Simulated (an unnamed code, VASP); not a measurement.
# K2Se: VASP beside the unnamed code, part 2 of 2

One calculation is typed for both programs; each brings its own data sets. How far apart do they land? The structure shown is the end of the unnamed-code relaxation below.

VASP 6.6.1 and the unnamed code.

So far: The starting structure; the unnamed code: relaxation, HSE06.

## Step 3: VASP: single point, HSE06

Level of this step: HSE06; plane waves and PAW (K_sv, Se) (VASP).

The same cell, functional, mesh and smearing now go to VASP, with its own data sets.

Lines of VASP's logs that name or quote its potential files are left out.

The run reads the wave functions of an earlier VASP run, which isn't shown here.

The input, INCAR:

```
SYSTEM = K2Se
PREC = Accurate
ENCUT = 400
EDIFF = 1E-06
NELM = 100
ISMEAR = 0
SIGMA = 0.02
LREAL = .FALSE.
ALGO = Normal
LHFCALC = .TRUE.
AEXX = 0.25
GGA = PE
HFSCREEN = 0.208
LASPH = .TRUE.
NBANDS = 18
PRECFOCK = Fast
LORBIT = 11
LWAVE = .FALSE.
LCHARG = .FALSE.
KPAR = 8
ISIF = 2
```

The input, POSCAR:

```
K2Se
1.0
    0.0000000000      3.8517739637      3.8517739637
    3.8517739637      0.0000000000      3.8517739637
    3.8517739637      3.8517739637      0.0000000000
K Se
2 1
Direct
    0.2500000000      0.2500000000      0.2500000000
    0.7500000000      0.7500000000      0.7500000000
    0.0000000000      0.0000000000      0.0000000000
```

The input, KPOINTS:

```
Automatic mesh
0
Gamma
4 4 4
0 0 0
```

Potentials, in the order of the species: K_sv and Se (PBE family, release 64).

Command:

```console
mpirun -np 8 vasp_std
```

Numbers of over 12 decimals in the logs are rounded to 6 here.

Log:

```text
[banner, memory and clock lines left out]
running    8 mpi-ranks, on    1 nodes
 distrk:  each k-point on    1 cores,    8 groups
 distr:  one band on    1 cores,    1 groups

 POSCAR found type information on POSCAR K Se
 POSCAR found :  2 types and       3 ions
|                                                                             |
|           W    W    AA    RRRRR   N    N  II  N    N   GGGG   !!!           |
|           W    W   A  A   R    R  NN   N  II  NN   N  G    G  !!!           |
|           W    W  A    A  R    R  N N  N  II  N N  N  G       !!!           |
|           W WW W  AAAAAA  RRRRR   N  N N  II  N  N N  G  GGG   !            |
|           WW  WW  A    A  R   R   N   NN  II  N   NN  G    G                |
|           W    W  A    A  R    R  N    N  II  N    N   GGGG   !!!           |
|                                                                             |
|     For optimal performance we recommend to set                             |
|       NCORE = 2 up to number-of-cores-per-socket                            |
|     NCORE specifies how many cores store one orbital (NPAR=cpu/NCORE).      |
|     This setting can greatly improve the performance of VASP for DFT.       |
|     The default, NCORE=1 might be grossly inefficient on modern             |
|     multi-core architectures or massively parallel machines. Do your        |
|     Unfortunately you need to use the default for GW and RPA                |
|     calculations (for HF NCORE is supported but not extensively tested      |
|     yet).                                                                   |
|                                                                             |

 LDA part: xc-table for (Slater+PW92), standard interpolation
 found WAVECAR, reading the header
 POSCAR, INCAR and KPOINTS ok, starting setup
 FFT: planning ... GRIDC
 FFT: planning ... GRID_SOFT
 FFT: planning ... GRID
 reading WAVECAR
 the WAVECAR file was read successfully
 initial charge from wavefunction
 entering main loop
       N       E                     dE             d eps       ncg     rms          rms(c)
DAV:   1    -0.102546564933E+02   -0.10255E+02   -0.47661E-01   302   0.513E+00    0.219E+00
DAV:   2    -0.102583414396E+02   -0.36849E-02   -0.20836E-02   380   0.649E-01    0.148E+00
DAV:   3    -0.102569627097E+02    0.13787E-02   -0.20006E-03   358   0.237E-01    0.834E-01
DAV:   4    -0.102566388828E+02    0.32383E-03   -0.79640E-04   386   0.123E-01    0.466E-01
DAV:   5    -0.102565665149E+02    0.72368E-04   -0.14432E-04   460   0.537E-02    0.261E-01
DAV:   6    -0.102565434367E+02    0.23078E-04   -0.31026E-05   344   0.258E-02    0.144E-01
DAV:   7    -0.102565398386E+02    0.35981E-05   -0.98697E-06   256   0.163E-02    0.800E-02
DAV:   8    -0.102565416754E+02   -0.18368E-05   -0.41032E-06   254   0.115E-02    0.443E-02
DAV:   9    -0.102565442683E+02   -0.25929E-05   -0.20375E-06   254   0.781E-03    0.247E-02
DAV:  10    -0.102565463455E+02   -0.20772E-05   -0.12065E-06   252   0.573E-03    0.138E-02
DAV:  11    -0.102565478155E+02   -0.14701E-05   -0.68941E-07   254   0.407E-03    0.781E-03
DAV:  12    -0.102565487599E+02   -0.94442E-06   -0.39411E-07   252   0.296E-03
   1 F= -.10256549E+02 E0= -.10256549E+02  d E =-.279018E-17
```

Hardware: 8 MPI ranks of AMD EPYC 7R43 (Zen 3), shared host.

From OUTCAR (step 3):

```text
ion  position               nearest neighbor table
   1  0.250  0.250  0.250-
   2  0.750  0.750  0.750-
   3  0.000  0.000  0.000-

  LATTYP: Found a face centered cubic cell.
 ALAT       =     7.7035479274

 Subroutine GETGRP returns: Found 48 space group operations
 (whereof 48 operations were pure point group operations)

The static configuration has the point symmetry O_h .

 Found      8 irreducible k-points:

   k-points           NKPTS =      8   k-points in BZ     NKDIM =     64   number of bands    NBANDS=     18

   dimension x,y,z NGX =    36 NGY =   36 NGZ =   36
   dimension x,y,z NGXF=    72 NGYF=   72 NGZF=   72

   ENCUT  =  400.0 eV  29.40 Ry    5.42 a.u.   8.88  8.88  8.88*2*pi/ulx,y,z

   NELECT =      24.0000    total number of electrons

 k-points in reciprocal lattice and weights: Automatic mesh
   0.00000000  0.00000000  0.00000000       0.016
   0.25000000  0.00000000  0.00000000       0.125
   0.50000000  0.00000000  0.00000000       0.062
   0.25000000  0.25000000  0.00000000       0.094
   0.50000000  0.25000000  0.00000000       0.375
  -0.25000000  0.25000000  0.00000000       0.188
   0.50000000  0.50000000  0.00000000       0.047
  -0.25000000  0.50000000  0.25000000       0.094

  exchange ACFDT corr.  =         0.00000000  see jH, gK, PRB 81, 115126

 average (electrostatic) potential at core
       1 -32.5192       2 -32.5192       3 -52.4685

 E-fermi :  -1.1906

 k-point     1 :       0.0000    0.0000    0.0000
  band No.  band energies     occupation
    ...
      8     -15.1217      2.00000
      9     -12.2242      2.00000
     10      -1.4144      2.00000
     11      -1.4144      2.00000
     12      -1.4144      2.00000
     13       1.6786      0.00000
     14       5.1563      0.00000
     15       5.1563      0.00000
     16       7.1774      0.00000
     17       7.1774      0.00000
    ...

 k-point     2 :       0.2500    0.0000    0.0000
  band No.  band energies     occupation
    ...
      8     -15.1499      2.00000
      9     -12.1308      2.00000
     10      -1.7683      2.00000
     11      -1.3693      2.00000
     12      -1.3693      2.00000
     13       2.7552      0.00000
     14       5.1575      0.00000
     15       5.1575      0.00000
     16       5.9136      0.00000
     17       6.8216      0.00000
    ...

 k-point     3 :       0.5000    0.0000    0.0000
  band No.  band energies     occupation
    ...
      8     -15.2092      2.00000
      9     -12.0433      2.00000
     10      -1.9779      2.00000
     11      -1.3244      2.00000
     12      -1.3244      2.00000
     13       4.1375      0.00000
     14       4.2985      0.00000
     15       5.2564      0.00000
     16       5.2564      0.00000
     17       7.2554      0.00000
    ...

  Total        0.0112568      0.0112568      0.0112568      0.0000000      0.0000000     -0.0000000
  in kB        0.1578028      0.1578028      0.1578028      0.0000000      0.0000000     -0.0000000
  external PRESSURE =       0.1578028 kB  Pullay stress =       0.0000000 kB

  energy-cutoff  :      400.00
  volume of cell :      114.29
      direct lattice vectors                 reciprocal lattice vectors
     0.000000000  3.851773964  3.851773964    -0.129810317  0.129810317  0.129810317
     3.851773964  0.000000000  3.851773964     0.129810317 -0.129810317  0.129810317
     3.851773964  3.851773964  0.000000000     0.129810317  0.129810317 -0.129810317

 POSITION                                       TOTAL-FORCE (eV/Angst)
 -----------------------------------------------------------------------------------
      1.92589      1.92589      1.92589        -0.000000     -0.000000     -0.000000
      5.77766      5.77766      5.77766         0.000000     -0.000000      0.000000
      0.00000      0.00000      0.00000        -0.000000      0.000000     -0.000000
 -----------------------------------------------------------------------------------
    total drift:                                0.000002      0.000001      0.000002

  FREE ENERGIE OF THE ION-ELECTRON SYSTEM (eV)
  ---------------------------------------------------
  free  energy   TOTEN  =       -10.2565487599 eV

  energy  without entropy=      -10.2565487599  energy(sigma->0) =      -10.25654876

 total charge
# of ion       s       p       d       tot
------------------------------------------
    1        1.965   5.619   0.026   7.610
    2        1.965   5.619   0.026   7.610
    3        1.439   2.459   0.001   3.899
--------------------------------------------------
tot          5.369  13.698   0.052  19.118

[... 3 further parts left out ...]
```

The run ends at a pressure of 0.02 GPa.

## Step 4: Differences

Known differences besides the potentials themselves: exact exchange at q = 0 is treated differently, which shows on coarse meshes; VASP keeps PBE cores, the unnamed code makes them for the functional; the data sets hold 34 valence electrons in the unnamed code (on its default PAW (the set named soft_2) files) and 24 in VASP; the cutoff is 420 eV in the unnamed code and 400 eV in VASP; the unnamed code's pressure holds a Pulay correction, VASP's none; VASP takes a coarser grid for exact exchange (PRECFOCK = Fast). Total energies have different zeros and are not compared.

The two programs side by side:

```
              quantity  unnamed  VASP  difference
        pressure (GPa)    0.00   0.02       -0.01
gap on the k mesh (eV)   2.986  2.985      +0.001
```

A gap on the mesh is an upper bound, since the band edges may lie between its points.

## Step 5: Outcome

```
difference in gap on the k mesh (single point, HSE06) : 0.0010 eV
```

What this shows: The difference in gap on the k mesh is 0.0010 eV (single point, HSE06), within the 0.08 eV picked in this series as the mark of a large difference. The data sets hold unlike numbers of valence electrons (34 in the unnamed code and 24 in VASP), so part of the differences may come from the potentials. 1 further pair of this series is not shown here. How closely two codes agree says nothing of how well the functional describes the real material.

[Lines on the potential files, build, host, timing and source positions are cut from VASP's logs without a mark.]

[Logs are printed without paths, hosts, clocks, repeated set-up lines and the standing remarks that a program may print on its own settings, such as how far it seeks lower states.]

[Hosts, paths, dates, database ids (printed as entryN), source tags and the programs' standing remarks are cut or masked in the printed files.]

[VASP runs that did not converge can be left out without a line of their own.]
